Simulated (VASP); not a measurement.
## MnAs: cell size against the level of theory

Which functional gives the lattice of MnAs as experiment finds it, and is a dearer one worth its cost? The levels: LDA, PBEsol, PBE, r2SCAN, PBE + D3(BJ), r2SCAN + rVV10, optB88-vdW and vdW-DF-cx. LASPH is on for some levels and off for others; the table marks which. The start is a cell from a database of measured crystal structures.

Program: VASP 6.6.1. Level of theory: LDA, spin-polarised from a ferromagnetic start; plane waves and PAW (Mn_pv, As), in the first sound run; inputs show where later runs differ. Results are calculated unless marked as measured.

Experimental background.

“Local Symmetry Deviation from the Average Structure of MnAs Revealed by Pair Distribution Function” (2024, pmc:11337163) reports for MnAs, hexagonal NiAs-type (alpha), by synchrotron powder XRD, Rietveld (phase-pure powder from solid-state synthesis, 298 K): lattice constant a (a of hexagonal cell) 3.72132 ± 3e-05 Å [room-temperature average structure; PDF shows local orthorhombic distortion]; lattice constant c (c of hexagonal cell) 5.70548 ± 2e-05 Å [room-temperature average structure; PDF shows local orthorhombic distortion].

The database entry behind the starting cell differs from later determinations by our own check (0.1 to 0.3 % short, probably kX units), so it need not match the best structure at ambient conditions.

### 1. Set-up

Before any relaxation, the start is as follows. It takes space group P6_3/mmc (No. 194, hexagonal). Conventional cell: a = 3.710 Å, b = 3.710 Å, c = 5.691 Å, α = 90.00°, β = 90.00°, γ = 120.00°. Nearest to Mn lie 6 As at 2.57 Å and 2 Mn at 2.85 Å. As has 6 Mn at 2.57 Å nearest. Farther neighbours are not listed.

As a file:

```xyz
4
Lattice="3.7100 0.0000 0.0000 -1.8550 3.2130 0.0000 0.0000 0.0000 5.6910" Properties=species:S:1:pos:R:3 pbc="T T T"
Mn    0.0000    0.0000    0.0000
Mn    0.0000    0.0000    2.8455
As    0.0000    2.1420    1.4227
As    1.8550    1.0710    4.2683
```

### 2. Relaxation with LDA

The start need not lie at this functional's minimum. ISIF = 3 frees volume, shape and positions, and EDIFFG sets the threshold on forces and stress at which the search stops. LDA, the lowest rung, knows the local density alone.

The input, INCAR:

```
SYSTEM = MnAs
PREC = Accurate
ENCUT = 520
EDIFF = 1E-06
NELM = 100
ISMEAR = -1
SIGMA = 0.05
LREAL = .FALSE.
ALGO = Normal
GGA = CA
NBANDS = 26
ISPIN = 2
MAGMOM = 4 4 0 0
LMAXMIX = 4
LORBIT = 11
LWAVE = .FALSE.
LCHARG = .FALSE.
KPAR = 4
IBRION = 2
NSW = 60
ISIF = 3
EDIFFG = -0.01
```

The input, POSCAR:

```
MnAs
1.0
    3.7100000000      0.0000000000      0.0000000000
   -1.8550000000      3.2129542480      0.0000000000
    0.0000000000      0.0000000000      5.6910000000
Mn As
2 2
Direct
    0.0000000000      0.0000000000      0.0000000000
    0.0000000000      0.0000000000      0.5000000000
    0.3333333333      0.6666666667      0.2500000000
    0.6666666667      0.3333333333      0.7500000000
```

The input, KPOINTS:

```
Automatic mesh
0
Gamma
6 6 4
0 0 0
```

PAW data sets: Mn_pv and As (PBE family, release 64).

Launch:

```bash
$ mpirun -np 4 vasp_std
```

What it wrote:

```text
[banner, memory and clock lines left out]
running    4 mpi-ranks, on    1 nodes
 distrk:  each k-point on    1 cores,    4 groups
 distr:  one band on    1 cores,    1 groups

 POSCAR found type information on POSCAR MnAs
 POSCAR found :  2 types and       4 ions
|                                                                             |
|               ----> ADVICE to this user running VASP <----                  |
|                                                                             |
|     You enforced a specific xc type in the INCAR file but a different       |
|     [... a line on the potential file left out ...]
|     I HOPE YOU KNOW WHAT YOU ARE DOING!                                     |
|                                                                             |

 LDA part: xc-table for (Slater(with rela. corr.)+CA(PZ))
 , standard interpolation
 POSCAR, INCAR and KPOINTS ok, starting setup
 FFT: planning ... GRIDC
 FFT: planning ... GRID_SOFT
 FFT: planning ... GRID
 WAVECAR not read
 entering main loop
       N       E                     dE             d eps       ncg     rms          rms(c)
DAV:   1     0.335071636608E+03    0.33507E+03   -0.20065E+04  2280   0.150E+03
DAV:   2    -0.136553242970E+02   -0.34873E+03   -0.33489E+03  2198   0.412E+02
DAV:   3    -0.336409755001E+02   -0.19986E+02   -0.19348E+02  2576   0.105E+02
DAV:   4    -0.341016584630E+02   -0.46068E+00   -0.45821E+00  2438   0.149E+01
DAV:   5    -0.341075312341E+02   -0.58728E-02   -0.58690E-02  2474   0.198E+00    0.194E+01
DAV:   6    -0.354878714829E+02   -0.13803E+01   -0.41367E+01  2294   0.648E+01    0.234E+01
DAV:   7    -0.309840151106E+02    0.45039E+01   -0.19298E+01  2262   0.479E+01    0.557E+00
DAV:   8    -0.310422295485E+02   -0.58214E-01   -0.13196E+00  2298   0.648E+00    0.259E+00
DAV:   9    -0.310286647718E+02    0.13565E-01   -0.11272E-01  2332   0.281E+00    0.131E+00
DAV:  10    -0.310291431365E+02   -0.47836E-03   -0.16566E-02  2348   0.837E-01    0.615E-01
DAV:  11    -0.310293332119E+02   -0.19008E-03   -0.19152E-03  2286   0.404E-01    0.240E-01
DAV:  12    -0.310295317937E+02   -0.19858E-03   -0.69713E-04  2412   0.242E-01    0.692E-02
DAV:  13    -0.310295274724E+02    0.43212E-05   -0.87793E-05  2332   0.624E-02    0.260E-02
DAV:  14    -0.310295277517E+02   -0.27931E-06   -0.60286E-06  2288   0.149E-02
   1 F= -.31029528E+02 E0= -.31016013E+02  d E =-.310295E+02  mag=     5.8528
 curvature:   0.00 expect dE= 0.000E+00 dE for cont linesearch  0.000E+00
 trial: gam= 0.00000 g(F)=  0.210E-48 g(S)=  0.133E+01 ort = 0.000E+00 (trialstep = 0.100E+01)
 search vector abs. value=  0.133E+01
 bond charge predicted
       N       E                     dE             d eps       ncg     rms          rms(c)
DAV:   1    -0.670161371989E+02   -0.35987E+02   -0.45506E+02  2272   0.232E+02    0.617E+01
DAV:   2    -0.547286079971E+02    0.12288E+02   -0.32604E+02  2220   0.187E+02    0.440E+01
DAV:   3    -0.350968406435E+02    0.19632E+02   -0.21681E+02  2260   0.127E+02    0.202E+01
DAV:   4    -0.322861598682E+02    0.28107E+01   -0.12403E+01  2296   0.268E+01    0.120E+01
DAV:   5    -0.318464795585E+02    0.43968E+00   -0.52353E-01  2496   0.626E+00    0.864E+00
DAV:   6    -0.316543130714E+02    0.19217E+00   -0.48084E-01  2342   0.655E+00    0.285E+00
DAV:   7    -0.316880487052E+02   -0.33736E-01   -0.68066E-02  2406   0.222E+00    0.210E+00
DAV:   8    -0.317171831594E+02   -0.29134E-01   -0.19683E-02  2386   0.121E+00    0.160E+00
DAV:   9    -0.317439685454E+02   -0.26785E-01   -0.64658E-02  2302   0.251E+00    0.747E-01
DAV:  10    -0.317461498098E+02   -0.21813E-02   -0.90163E-03  2262   0.937E-01    0.224E-01
DAV:  11    -0.317459070395E+02    0.24277E-03   -0.39304E-04  2376   0.151E-01    0.187E-01
DAV:  12    -0.317460162527E+02   -0.10921E-03   -0.42052E-04  2336   0.215E-01    0.939E-02
DAV:  13    -0.317460651335E+02   -0.48881E-04   -0.52474E-05  2302   0.781E-02    0.944E-03
DAV:  14    -0.317460654606E+02   -0.32716E-06   -0.11941E-06  1366   0.933E-03
   2 F= -.31746065E+02 E0= -.31733315E+02  d E =-.716538E+00  mag=     3.4540
[...]
3 F= -.31764303E+02 E0= -.31751398E+02  d E =-.734775E+00  mag=     3.5818
[...]
4 F= -.31764275E+02 E0= -.31751461E+02  d E =-.734747E+00  mag=     3.5603
[...]
5 F= -.31765440E+02 E0= -.31752475E+02  d E =-.116505E-02  mag=     3.5916
[...]
6 F= -.31765512E+02 E0= -.31752492E+02  d E =-.123747E-02  mag=     3.6027
[...]
7 F= -.31766215E+02 E0= -.31753132E+02  d E =-.702396E-03  mag=     3.5997
 trial-energy change:   -0.000702  1 .order   -0.000745   -0.001027   -0.000464
 step:   1.0943(harm=  1.0943)  dis= 0.00000  next Energy=   -31.766449 (dE=-0.936E-03)
 bond charge predicted
       N       E                     dE             d eps       ncg     rms          rms(c)
DAV:   1    -0.317698021277E+02   -0.35873E-02   -0.90909E-02  2254   0.235E+00    0.470E-01
DAV:   2    -0.317672271181E+02    0.25750E-02   -0.69256E-03  2360   0.924E-01    0.231E-01
DAV:   3    -0.317667583677E+02    0.46875E-03   -0.27661E-03  2350   0.615E-01    0.187E-01
DAV:   4    -0.317664255429E+02    0.33282E-03   -0.88218E-04  2250   0.324E-01    0.354E-02
DAV:   5    -0.317664198145E+02    0.57283E-05   -0.38297E-05  2334   0.485E-02    0.177E-02
DAV:   6    -0.317664143814E+02    0.54331E-05   -0.43792E-06  2030   0.210E-02    0.732E-03
DAV:   7    -0.317664141615E+02    0.21996E-06   -0.73906E-07  1236   0.712E-03
   8 F= -.31766414E+02 E0= -.31753245E+02  d E =-.902053E-03  mag=     3.5958
 curvature:  -1.07 expect dE=-0.308E-04 dE for cont linesearch -0.719E-09
 trial: gam=-0.07448 g(F)=  0.133E-47 g(S)=  0.289E-04 ort = 0.150E-05 (trialstep = 0.699E+00)
 search vector abs. value=  0.471E-04
 reached required accuracy - stopping structural energy minimisation
```

It took 46 s on 4 MPI ranks of Intel Xeon 6975P-C (Granite Rapids), shared host; peak memory 0.87 GiB.

Lines that name or quote the potential files are left out of all logs, and their timing lines are given in words.

OUTCAR, selected parts (step 2):

```text
ion  position               nearest neighbor table
   1  0.000  0.000  0.000-   3 2.57   4 2.57   3 2.57   4 2.57   4 2.57   3 2.57   2 2.85   2 2.85

  LATTYP: Found a hexagonal cell.
 ALAT       =     3.7100000000
 C/A-ratio  =     1.5339622642

 Subroutine GETGRP returns: Found 24 space group operations
 (whereof 12 operations were pure point group operations)

The static configuration has the point symmetry D_3d.
 The point group associated with its full space group is D_6h.

 Found     21 irreducible k-points:

   k-points           NKPTS =     21   k-points in BZ     NKDIM =     21   number of bands    NBANDS=     26

   dimension x,y,z NGX =    28 NGY =   28 NGZ =   42
   dimension x,y,z NGXF=    56 NGYF=   56 NGZF=   84

   ENCUT  =  520.0 eV  38.22 Ry    6.18 a.u.   6.90  6.90 10.58*2*pi/ulx,y,z

   NELECT =      36.0000    total number of electrons

 k-points in reciprocal lattice and weights: Automatic mesh
   0.00000000  0.00000000  0.00000000       0.007
   0.16666667  0.00000000  0.00000000       0.042
   0.33333333 -0.00000000  0.00000000       0.042
   0.50000000  0.00000000  0.00000000       0.021
   0.16666667  0.16666667  0.00000000       0.042
   0.33333333  0.16666667  0.00000000       0.083
   0.33333333  0.33333333  0.00000000       0.014
   0.00000000  0.00000000  0.25000000       0.014
   0.16666667  0.00000000  0.25000000       0.083
[...]
0.33333333  0.16666667  0.50000000       0.083
   0.33333333  0.33333333  0.50000000       0.014

 average (electrostatic) potential at core
       1 -65.4606       2 -65.4606       3 -45.9254       4 -45.9254

 E-fermi :   8.5474

 spin component 1
 k-point     1 :       0.0000    0.0000    0.0000
  band No.  band energies     occupation
    ...
     14       6.0778      1.00000
     15       6.5227      1.00000
     16       6.5227      1.00000
     17       7.7693      1.00000
     18       7.7693      1.00000
     19       9.5167      0.00000
     20       9.5167      0.00000
     21       9.6344      0.00000
     22      10.8971      0.00000
     23      12.8435      0.00000
    ...

 k-point     2 :       0.1667    0.0000    0.0000
  band No.  band energies     occupation
    ...
     15       6.0127      1.00000
     16       6.6998      1.00000
     17       7.6388      1.00000
     18       7.7572      1.00000
     19       8.3216      0.98918
     20       9.1008      0.00002
     21       9.4971      0.00000
     22      11.1109      0.00000
     23      11.4765      0.00000
     24      12.7086      0.00000
    ...

 k-point     3 :       0.3333   -0.0000    0.0000
  band No.  band energies     occupation
    ...
     16       7.0908      1.00000
     17       7.4712      1.00000
     18       7.5158      1.00000
     19       7.7408      1.00000
     20       7.9475      0.99999
     21       8.8277      0.00366
     22       9.8279      0.00000
     23      11.5064      0.00000
     24      13.0427      0.00000
     25      14.2283      0.00000
    ...

 k-point     4 :       0.5000    0.0000    0.0000
  band No.  band energies     occupation
    ...
     17       7.2523      1.00000
     18       7.3027      1.00000
     19       7.3776      1.00000
     20       7.7457      1.00000
     21       7.9665      0.99999
     22       9.5131      0.00000
     23      11.1543      0.00000
     24      13.2742      0.00000
     25      14.3357      0.00000
     26      14.5281      0.00000

 k-point     5 :       0.1667    0.1667    0.0000
  band No.  band energies     occupation
    ...
     16       7.0370      1.00000
     17       7.5203      1.00000
     18       7.5316      1.00000
     19       7.7187      1.00000
     20       8.3345      0.98604
     21       9.1802      0.00000
     22      10.9939      0.00000
     23      11.3304      0.00000
     24      11.5737      0.00000
     25      15.1933      0.00000
    ...

 k-point     6 :       0.3333    0.1667    0.0000
  band No.  band energies     occupation
    ...
     17       7.4441      1.00000
     18       7.5404      1.00000
     19       7.5477      1.00000
     20       7.6919      1.00000
     21       8.3288      0.98752
     22       9.9707      0.00000
     23      10.7083      0.00000
     24      11.2493      0.00000
     25      13.8720      0.00000
     26      15.8913      0.00000

  Total       -0.0311234     -0.0311234     -0.0213531     -0.0000000      0.0000000      0.0000000
  in kB       -0.8971700     -0.8971700     -0.6155292     -0.0000000      0.0000000      0.0000000
  external PRESSURE =      -0.8032897 kB  Pullay stress =       0.0000000 kB

  energy-cutoff  :      520.00
  volume of cell :       55.58
      direct lattice vectors                 reciprocal lattice vectors
     3.502590402 -0.000000000  0.000000000     0.285502981  0.164835223  0.000000000
    -1.751295201  3.033332268 -0.000000000     0.000000000  0.329670446  0.000000000
    -0.000000000 -0.000000000  5.231350410    -0.000000000 -0.000000000  0.191155232

 POSITION                                       TOTAL-FORCE (eV/Angst)
 -----------------------------------------------------------------------------------
     -0.00000     -0.00000      0.00000         0.000000     -0.000000     -0.000000
     -0.00000     -0.00000      2.61568         0.000000      0.000000     -0.000000
     -0.00000      2.02222      1.30784        -0.000000      0.000000     -0.000000
      1.75130      1.01111      3.92351         0.000000     -0.000000      0.000000
 -----------------------------------------------------------------------------------
    total drift:                               -0.000000      0.000000      0.000000

  FREE ENERGIE OF THE ION-ELECTRON SYSTEM (eV)
  ---------------------------------------------------
  free  energy   TOTEN  =       -31.7664141615 eV

  energy  without entropy=      -31.7400757825  energy(sigma->0) =      -31.75324497

 reached required accuracy - stopping structural energy minimisation

 total charge
# of ion       s       p       d       tot
------------------------------------------
    1        0.328   6.333   5.317  11.978
    2        0.328   6.333   5.317  11.978
    3        1.214   1.585   0.096   2.895
    4        1.214   1.585   0.096   2.895
--------------------------------------------------
tot          3.086  15.837  10.825  29.748

 magnetization (x)
# of ion       s       p       d       tot
------------------------------------------
    1        0.020   0.014   1.785   1.819
    2        0.020   0.014   1.785   1.819
    3       -0.005  -0.060   0.005  -0.060
    4       -0.005  -0.060   0.005  -0.060
--------------------------------------------------
tot          0.030  -0.092   3.580   3.518

[... 6 further parts left out ...]
```

CONTCAR:

```
MnAs
   1.00000000000000
     3.5025904024197474   -0.0000000000000000    0.0000000000000000
    -1.7512952012098737    3.0333322675136434   -0.0000000000000000
    -0.0000000000000000   -0.0000000000000000    5.2313504100278330
  Mn              As
     2     2
Direct
     0.0000000000000000    0.0000000000000000    0.0000000000000000
     0.0000000000000000    0.0000000000000000    0.5000000000000000
     0.3333333332999970    0.6666666667000030    0.2500000000000000
     0.6666666667000030    0.3333333332999970    0.7500000000000000
```

The magnetic state follows from one typed start and may not be the lowest. The k-mesh is coarse for a metal. The PAW data sets were made with PBE, though LDA sets exist; this is a small mismatch. After so large a change of volume the plane waves of the start cell no longer fit, so the final stress carries a basis-set error. The run keeps the 24 symmetry operations of its start, so it cannot find a distortion of lower symmetry.

The steps of the relaxation:

| step | energy less that of the first step (eV) | largest force (eV/Å) | pressure (GPa) | volume (Å³) |
| --- | --- | --- | --- | --- |
| 1 | 0.0000 | 0.0000 | -14.26 | 67.84 |
| 2 | -0.7165 | 0.0000 | 4.39 | 54.07 |
| 3 | -0.7348 | 0.0000 | -0.31 | 55.56 |
| 4 | -0.7347 | 0.0000 | 0.40 | 55.33 |
| 5 | -0.7359 | 0.0000 | -0.27 | 55.60 |
| 6 | -0.7360 | 0.0000 | -0.51 | 55.69 |
| 7 | -0.7367 | 0.0000 | -0.28 | 55.63 |
| 8 | -0.7369 | 0.0000 | -0.08 | 55.58 |

```csv
"conventional cell, symmetrised",before,after,change
a (Å),3.710,3.503,-5.6 %
b (Å),3.710,3.503,-5.6 %
c (Å),5.691,5.231,-8.1 %
volume (Å³/atom),16.96,13.90,-18.1 %
```

The relaxed structure:

```xyz
4
Lattice="3.5026 0.0000 0.0000 -1.7513 3.0333 0.0000 0.0000 0.0000 5.2314" Properties=species:S:1:pos:R:3 pbc="T T T"
Mn    0.0000    0.0000    0.0000
Mn    0.0000    0.0000    2.6157
As    0.0000    2.0222    1.3078
As    1.7513    1.0111    3.9235
```

Numbers from this step:

```yaml
electrons: 36
bands: 26
irreducible_k_points: 21
symmetry_operations: 24
free_energy_toten: -31.77 eV
energy_at_zero_smearing: -31.75 eV
fermi_energy: 8.547 eV
pressure: -0.08033 GPa
moment_of_the_cell_from_the_last_line_of_the_log: 3.596 μB
metallic: yes
scf_cycles_over_all_ionic_steps: 74
```

Spin moment in the PAW sphere by atom:

| atom | spin moment in the PAW sphere (μB) |
| --- | --- |
| Mn1 | 1.82 |
| Mn2 | 1.82 |
| As3 | -0.06 |
| As4 | -0.06 |

It ends with forces that vanish by symmetry and a pressure of -0.08 GPa. The volume lies -18.1 % from that of the database's start, which holds the thermal and zero-point expansion of its experiment. That is far more than a functional's usual error. The conventional cell has a = 3.503 and c = 5.231 Å. The largest moment is 1.82 μB.

[end of part 1 of 4]

[Lines on the potential files, build, host, timing and source positions are cut from VASP's logs without a mark.]

[Logs are printed without paths, hosts, clocks, repeated set-up lines and the standing remarks that a program may print on its own settings, such as how far it seeks lower states.]

[Hosts, paths, dates, database ids (printed as entryN), source tags and the programs' standing remarks are cut or masked in the printed files.]

[A measured line is paired with the nearest computed mode of its activity, which favours agreement.]

[In band tables of VASP the shares of atoms and orbitals are scaled to a sum of 1 inside the atoms' spheres.]
